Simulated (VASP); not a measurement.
# MgPd (P4mm) in VASP: single point with r2SCAN

Aim: the single point of MgPd with r2SCAN.

Everything below comes from runs of VASP 6.6.1. Logs are shortened: lines on timing, memory, paths and dates and some standing lists are left out, and cuts for length are marked.

## Step 1: The cell of the first run

Symmetry: P4mm, No. 99, tetragonal system. The conventional cell has a = 3.160 Å, b = 3.160 Å, c = 3.160 Å, α = 90.00°, β = 90.00°, γ = 90.00°. Mg (site symmetry 4mm) has 8 Pd at 2.70 to 2.77 Å and 6 Mg at 3.16 Å within 3.6 Å. Within 3.6 Å of Pd (site symmetry 4mm) lie 8 Mg at 2.70 to 2.77 Å and 6 Pd at 3.16 Å.

## Step 2: Single point, r2SCAN (all Mg atoms moved +0.062 Å, as atom 1 along Cartesian [1 0 0])

Contents of POSCAR:

```
MgPd
1.0
    3.1600000000      0.0000000000      0.0000000000
    0.0000000000      3.1600000000      0.0000000000
    0.0000000000      0.0000000000      3.1600000000
Mg Pd
1 1
Direct
    0.0197784810      0.0000000000      0.0000000000
    0.5000000000      0.5000000000      0.5000000000
```

Contents of INCAR.step1:

```
SYSTEM = MgPd
PREC = Accurate ; ENCUT = 520
ISMEAR = 0 ; SIGMA = 0.15
LREAL = .FALSE. ; LASPH = .TRUE.
NELM = 80 ; NBANDS = 13
GGA = PE ; ALGO = Normal
EDIFF = 1E-4 ; LWAVE = .TRUE.
LCHARG = .FALSE.
```

Contents of INCAR.step2:

```
SYSTEM = MgPd
PREC = Accurate ; ENCUT = 520
EDIFF = 1E-6 ; ISMEAR = 0
SIGMA = 0.15 ; LREAL = .FALSE.
LASPH = .TRUE. ; NELM = 80
ALGO = Normal ; ISIF = 2
LWAVE = .FALSE. ; LCHARG = .FALSE.
METAGGA = R2SCAN ; LMIXTAU = .TRUE.
NBANDS = 13 ; ISTART = 1
```

Contents of KPOINTS:

```
Automatic mesh
0
G
  16 16 16
  0 0 0
```

Potentials or basis: VASP PAW PBE potentials, release 64 (Mg, Pd).

Command:

```console
$ cat potpaw_PBE.64/Mg/POTCAR potpaw_PBE.64/Pd/POTCAR > POTCAR
$ cp INCAR.step1 INCAR
$ mpirun -np 1 vasp_std > vasp.out
$ cp INCAR.step2 INCAR
$ mpirun -np 1 vasp_std > vasp.out
```

OUTCAR:

```text
SYSTEM = MgPd
   PREC = Accurate
   ENCUT = 520
   EDIFF = 1E-6
   ISMEAR = 0
   LREAL = .FALSE.
   LASPH = .TRUE.
   NELM = 80
   ISIF = 2
   METAGGA = R2SCAN
   ISTART = 1

 ion  position               nearest neighbor table
   1  0.020  0.000  0.000-   2 2.70   2 2.70   2 2.70   2 2.70   2 2.77   2 2.77   2 2.77   2 2.77

   2  0.500  0.500  0.500-   1 2.70   1 2.70   1 2.70   1 2.70   1 2.77   1 2.77   1 2.77   1 2.77

  LATTYP: Found a simple cubic cell.
 ALAT       =     3.1600000000

  Lattice vectors:

 A1 = (   3.1600000000,   0.0000000000,   0.0000000000)
 A2 = (   0.0000000000,   3.1600000000,   0.0000000000)
 A3 = (   0.0000000000,   0.0000000000,   3.1600000000)

Analysis of symmetry for initial positions (statically):
=====================================================================
 Subroutine PRICEL returns:
 Original cell was already a primitive cell.

 Routine SETGRP: Setting up the symmetry group for a
 simple cubic supercell.

 Subroutine GETGRP returns: Found  8 space group operations
 (whereof  8 operations were pure point group operations)
 out of a pool of 48 trial point group operations.

The static configuration has the point symmetry C_4v.

Analysis of symmetry for dynamics (positions and initial velocities):
=====================================================================
 Subroutine PRICEL returns:
 Original cell was already a primitive cell.

 Routine SETGRP: Setting up the symmetry group for a
 simple cubic supercell.

 Subroutine GETGRP returns: Found  8 space group operations
 (whereof  8 operations were pure point group operations)
 out of a pool of 48 trial point group operations.

The dynamic configuration has the point symmetry C_4v.

 Subroutine INISYM returns: Found  8 space group operations
 (whereof  8 operations are pure point group operations),
 and found     1 'primitive' translations

----------------------------------------------------------------------------------------

                                     Primitive cell

  volume of cell :      31.5545

  direct lattice vectors                    reciprocal lattice vectors
     3.160000000  0.000000000  0.000000000     0.316455696  0.000000000  0.000000000
     0.000000000  3.160000000  0.000000000     0.000000000  0.316455696  0.000000000
     0.000000000  0.000000000  3.160000000     0.000000000  0.000000000  0.316455696

  length of vectors
     3.160000000  3.160000000  3.160000000     0.316455696  0.316455696  0.316455696

  position of ions in fractional coordinates (direct lattice)
     0.019778481  0.000000000  0.000000000
     0.500000000  0.500000000  0.500000000

  ion indices of the primitive-cell ions
   primitive index   ion index
                 1           1
                 2           2

----------------------------------------------------------------------------------------

 KPOINTS: Automatic mesh

Automatic generation of k-mesh.
 Grid dimensions read from file:
 generate k-points for:   16   16   16

 Generating k-lattice:

  Cartesian coordinates                     Fractional coordinates (reciprocal lattice)
     0.019778481  0.000000000  0.000000000     0.062500000  0.000000000  0.000000000
     0.000000000  0.019778481  0.000000000     0.000000000  0.062500000  0.000000000
     0.000000000  0.000000000  0.019778481     0.000000000  0.000000000  0.062500000

  Length of vectors
     0.019778481  0.019778481  0.019778481

  Shift w.r.t. Gamma in fractional coordinates (k-lattice)
     0.000000000  0.000000000  0.000000000

 Subroutine IBZKPT returns following result:
 ===========================================

 Found    405 irreducible k-points:

 Following reciprocal coordinates:
            Coordinates               Weight
  0.000000  0.000000  0.000000      1.000000
  0.062500  0.000000  0.000000      2.000000
  0.000000  0.062500  0.000000      4.000000
  0.125000  0.000000  0.000000      2.000000
  0.000000  0.125000  0.000000      4.000000
  0.187500  0.000000  0.000000      2.000000
[... 16 lines left out ...]
  0.187500  0.062500  0.000000      8.000000
  0.000000  0.187500  0.062500      8.000000
 [... further k-points ...]
   k-points           NKPTS =    405   k-points in BZ     NKDIM =    405   number of bands    NBANDS=     13
   number of dos      NEDOS =    301   number of ions     NIONS =      2
   total plane-waves  NPLWV =  13824
   dimension x,y,z NGX =    24 NGY =   24 NGZ =   24
   dimension x,y,z NGXF=    48 NGYF=   48 NGZF=   48
   ions per type =               1   1
   NGX,Y,Z   is equivalent  to a cutoff of  12.63, 12.63, 12.63 a.u.
   NGXF,Y,Z  is equivalent  to a cutoff of  25.25, 25.25, 25.25 a.u.
 SYSTEM =  MgPd
   PREC   = accura    normal or accurate (medium, high low for compatibility)
   ISTART =      1    job   : 0-new  1-cont  2-samecut
   ICHARG =      0    charge: 1-file 2-atom 10-const
   ISPIN  =      1    spin polarized calculation?
   LNONCOLLINEAR =      F non collinear calculations
   LSORBIT =      F    spin-orbit coupling
   LASPH  =      T    aspherical Exc in radial PAW
   ENCUT  =  520.0 eV  38.22 Ry    6.18 a.u.   5.88  5.88  5.88*2*pi/ulx,y,z
   NELM   =     80;   NELMIN=  2; NELMDL=  0     # of ELM steps
   EDIFF  = 0.1E-05   stopping-criterion for ELM
   LREAL  =      F    real-space projection
   EDIFFG = 0.1E-04   stopping-criterion for IOM
   NSW    =      0    number of steps for IOM
   IBRION =     -1    ionic relax: 0-MD 1-quasi-New 2-CG
   NFREE  =      0    steps in history (QN), initial steepest desc. (CG)
   ISIF   =      2    stress and relaxation
   ISYM   =      2    0-nonsym 1-usesym 2-fastsym
   POTIM  = 0.5000    time-step for ionic-motion
   TEBEG  =    0.0;   TEEND  =   0.0 temperature during run
   PSTRESS=    0.0 pullay stress
   NELECT =      12.0000    total number of electrons
   NUPDOWN=      -1.0000    fix difference up-down
   EMIN   =  10.00;   EMAX   =-10.00  energy-range for DOS
   EFERMI =   0.00;   METHOD = LEGACY
   ISMEAR =     0;   SIGMA  =   0.15  broadening in eV -4-tet -1-fermi 0-gaus
   EFERMI_NEDOS =   21; number of points for ismear=-14 and -15
   IALGO  =     38    algorithm
   IMIX   =      4    mixing-type and parameters
     AMIX     =   0.40;   BMIX     =  1.00
     AMIX_MAG =   1.60;   BMIX_MAG =  1.00
  volume/ion in A,a.u.               =      15.78       106.47
  Fermi-wavevector in a.u.,A,eV,Ry     =   1.186082  2.241371 19.140557  1.406791
  Thomas-Fermi vector in A             =   2.322263
   LORBIT       =      0    0 simple, 1 ext, 2 COOP (PROOUT), +10 PAW based schemes
   METAGGA = R2SCAN    functional components
   LHFCALC =     F    Hartree Fock is set to
   AEXX    =    0.0000 exact exchange contribution
   IVDW    =     0    specifies the selected vdW correction
   LEPSILON=     F    determine dielectric tensor
   LRPA    =     F    only Hartree local field effects (RPA)
 non-spin polarized calculation
 Gauss-broadening in eV      SIGMA  =   0.15
  energy-cutoff  :      520.00
  volume of cell :       31.55
 maximum number of plane-waves:       876
 NGX is ok and might be reduce to    24
   NGX = 11   NGY = 11   NGZ = 11

 number of electron      12.0000002 magnetization

 Free energy of the ion-electron system (eV)
  ---------------------------------------------------
  ext. energy  EPLUGINS =         0.00000000
  ---------------------------------------------------
  free energy    TOTEN  =       -28.55852329 eV

  energy without entropy =      -28.55052523  energy(sigma->0) =      -28.55452426

 E-fermi :   6.7368     XC(G=0): -12.0634

 val. band max:        6.7189320909   @ k =   0.4375   0.0625   0.0625
 cond. band min:       6.7499856649   @ k =   0.0000   0.4375   0.1250
 fundamental gap:      0.0310535741
 Fermi energy:         6.7367958300

 k-point     1 :       0.0000    0.0000    0.0000
  band No.  band energies     occupation
      1      -1.2903      2.00000
      2       2.4550      2.00000
      3       2.4586      2.00000
      4       4.5065      2.00000
      5       4.5102      2.00000
      6       4.5102      2.00000
      7      14.2336      0.00000
      8      14.2415      0.00000
      9      14.2415      0.00000
     10      16.9440      0.00000
     11      16.9561      0.00000
     12      22.2867      0.00000
     13      27.1108      0.00000

 k-point     2 :       0.0625    0.0000    0.0000
  band No.  band energies     occupation
      1      -1.2221      2.00000
      2       2.4691      2.00000
      3       2.4872      2.00000
      4       4.4757      2.00000
      5       4.4757      2.00000
      6       4.5103      2.00000
      7      13.5689      0.00000
      8      14.3351      0.00000
      9      14.3351      0.00000
     10      16.8960      0.00000
     11      17.5135      0.00000
     12      22.5193      0.00000
     13      26.7495      0.00000

 k-point     3 :       0.0000    0.0625    0.0000
  band No.  band energies     occupation
      1      -1.2220      2.00000
      2       2.4716      2.00000
      3       2.4847      2.00000
      4       4.4720      2.00000
      5       4.4757      2.00000
      6       4.5140      2.00000
      7      13.5694      0.00000
      8      14.3337      0.00000
      9      14.3352      0.00000
     10      16.9051      0.00000
     11      17.5043      0.00000
     12      22.5202      0.00000
     13      26.7365      0.00000

 k-point     4 :       0.1250    0.0000    0.0000
  band No.  band energies     occupation
      1      -1.0200      2.00000
      2       2.5094      2.00000
      3       2.5692      2.00000
      4       4.3797      2.00000
      5       4.3797      2.00000
      6       4.5211      2.00000
      7      12.3015      0.00000
      8      14.6073      0.00000
      9      14.6073      0.00000
     10      16.7580      0.00000
     11      18.4318      0.00000
     12      23.2432      0.00000
     13      25.9044      0.00000

 k-point     5 :       0.0000    0.1250    0.0000
  band No.  band energies     occupation
      1      -1.0198      2.00000
      2       2.5120      2.00000
      3       2.5667      2.00000
      4       4.3759      2.00000
      5       4.3796      2.00000
      6       4.5247      2.00000
      7      12.3014      0.00000
      8      14.6056      0.00000
      9      14.6077      0.00000
     10      16.7673      0.00000
     11      18.4209      0.00000
     12      23.2457      0.00000
     13      25.8970      0.00000
[... 257 lines left out ...]
 k-point    22 :       0.0625    0.0000    0.1250
  band No.  band energies     occupation
      1      -0.9524      2.00000
      2       2.5349      2.00000
      3       2.5874      2.00000
      4       4.3420      2.00000
      5       4.3793      2.00000
      6       4.4909      2.00000
      7      12.3586      0.00000
      8      13.9306      0.00000
      9      14.7025      0.00000
     10      17.1385      0.00000
     11      18.6565      0.00000
     12      23.4069      0.00000
     13      25.1343      0.00000

 k-point    23 :       0.1875    0.0625    0.0000
  band No.  band energies     occupation
      1      -0.6265      2.00000
      2       2.5944      2.00000
      3       2.7144      2.00000
      4       4.2023      2.00000
      5       4.2454      2.00000
      6       4.5035      2.00000
      7      11.0041      0.00000
      8      14.2901      0.00000
      9      15.1310      0.00000
     10      16.9754      0.00000
     11      19.4878      0.00000
     12      24.0410      0.00000
     13      24.6456      0.00000

 k-point    24 :       0.0000    0.1875    0.0625
  band No.  band energies     occupation
      1      -0.6260      2.00000
      2       2.5972      2.00000
      3       2.7117      2.00000
      4       4.1984      2.00000
      5       4.2453      2.00000
      6       4.5071      2.00000
      7      11.0039      0.00000
      8      14.2829      0.00000
      9      15.1406      0.00000
     10      16.9795      0.00000
     11      19.4766      0.00000
     12      24.0586      0.00000
     13      24.6081      0.00000

 [... further k-points ...]

------------------------ aborting loop because EDIFF is reached ----------------------------------------

  FORCE on cell =-STRESS in cart. coord.  units (eV):
  Direction    XX          YY          ZZ          XY          YZ          ZX
  --------------------------------------------------------------------------------------
  -------------------------------------------------------------------------------------
  Total       -0.1520070     -0.1244119     -0.1244119      0.0000000     -0.0000000      0.0000000
  in kB       -7.7181461     -6.3170059     -6.3170059      0.0000000     -0.0000000      0.0000000
  external PRESSURE =      -6.7840526 kB  Pullay stress =       0.0000000 kB

 VOLUME and BASIS-vectors are now :
 -----------------------------------------------------------------------------
  energy-cutoff  :      520.00
  volume of cell :       31.55
      direct lattice vectors                 reciprocal lattice vectors
     3.160000000  0.000000000  0.000000000     0.316455696  0.000000000  0.000000000
     0.000000000  3.160000000  0.000000000     0.000000000  0.316455696  0.000000000
     0.000000000  0.000000000  3.160000000     0.000000000  0.000000000  0.316455696

 POSITION                                       TOTAL-FORCE (eV/Angst)
 -----------------------------------------------------------------------------------
      0.06250      0.00000      0.00000        -0.264996     -0.000000     -0.000000
      1.58000      1.58000      1.58000         0.264996      0.000000      0.000000
 -----------------------------------------------------------------------------------
    total drift:                                0.000861     -0.000000      0.000000

  FREE ENERGIE OF THE ION-ELECTRON SYSTEM (eV)
  ---------------------------------------------------
  free  energy   TOTEN  =       -28.5585232869 eV

  energy  without entropy=      -28.5505252327  energy(sigma->0) =      -28.55452426
```

Wall time 3.2 min (1 thread of AMD EPYC 9R45 (Zen 5), shared host); peak memory 0.27 GiB.

What came out:

| Quantity | Value |
| --- | --- |
| Free energy | -28.5585 eV |
| Pressure | -0.7 GPa |
| Largest force | 0.265 eV/Å |
| Band gap on the k mesh | zero (bands 6 and 7 overlap by 3.88 eV) |

Forces in eV/Å, atoms in the order of the input:
```
Mg  -0.265  0.000  0.000
Pd   0.265  0.000  0.000
```

Levels at points of the mesh, in eV from the Fermi level:
```csv
k point,band 3,band 4,band 5,band 6,band 7,band 8,band 9,band 10
"(0.00, 0.00, 0.00)",-4.28,-2.23,-2.23,-2.23,7.50,7.50,7.50,10.21
"(0.50, 0.00, 0.00)",-3.56,-3.02,-3.02,-2.13,-0.33,8.88,10.96,10.96
"(0.00, 0.50, 0.00)",-3.57,-3.03,-3.02,-2.13,-0.33,8.88,10.97,10.98
"(0.50, 0.50, 0.00)",-2.91,-2.90,-1.45,-0.34,-0.33,2.80,5.58,14.27
"(0.00, 0.50, 0.50)",-2.90,-2.90,-1.45,-0.34,-0.34,2.79,5.58,14.29
"(0.50, 0.50, 0.50)",-4.50,-1.41,-1.40,3.54,3.54,3.55,7.05,7.43
```

Caveat: the cell differs from its parent crystal (all Mg atoms moved +0.062 Å, as atom 1 along Cartesian [1 0 0]); the PAW data sets were made with another functional, which shifts forces and pressure a little.

The gap in the log of VASP goes by the Fermi energy; the results here count the filled bands.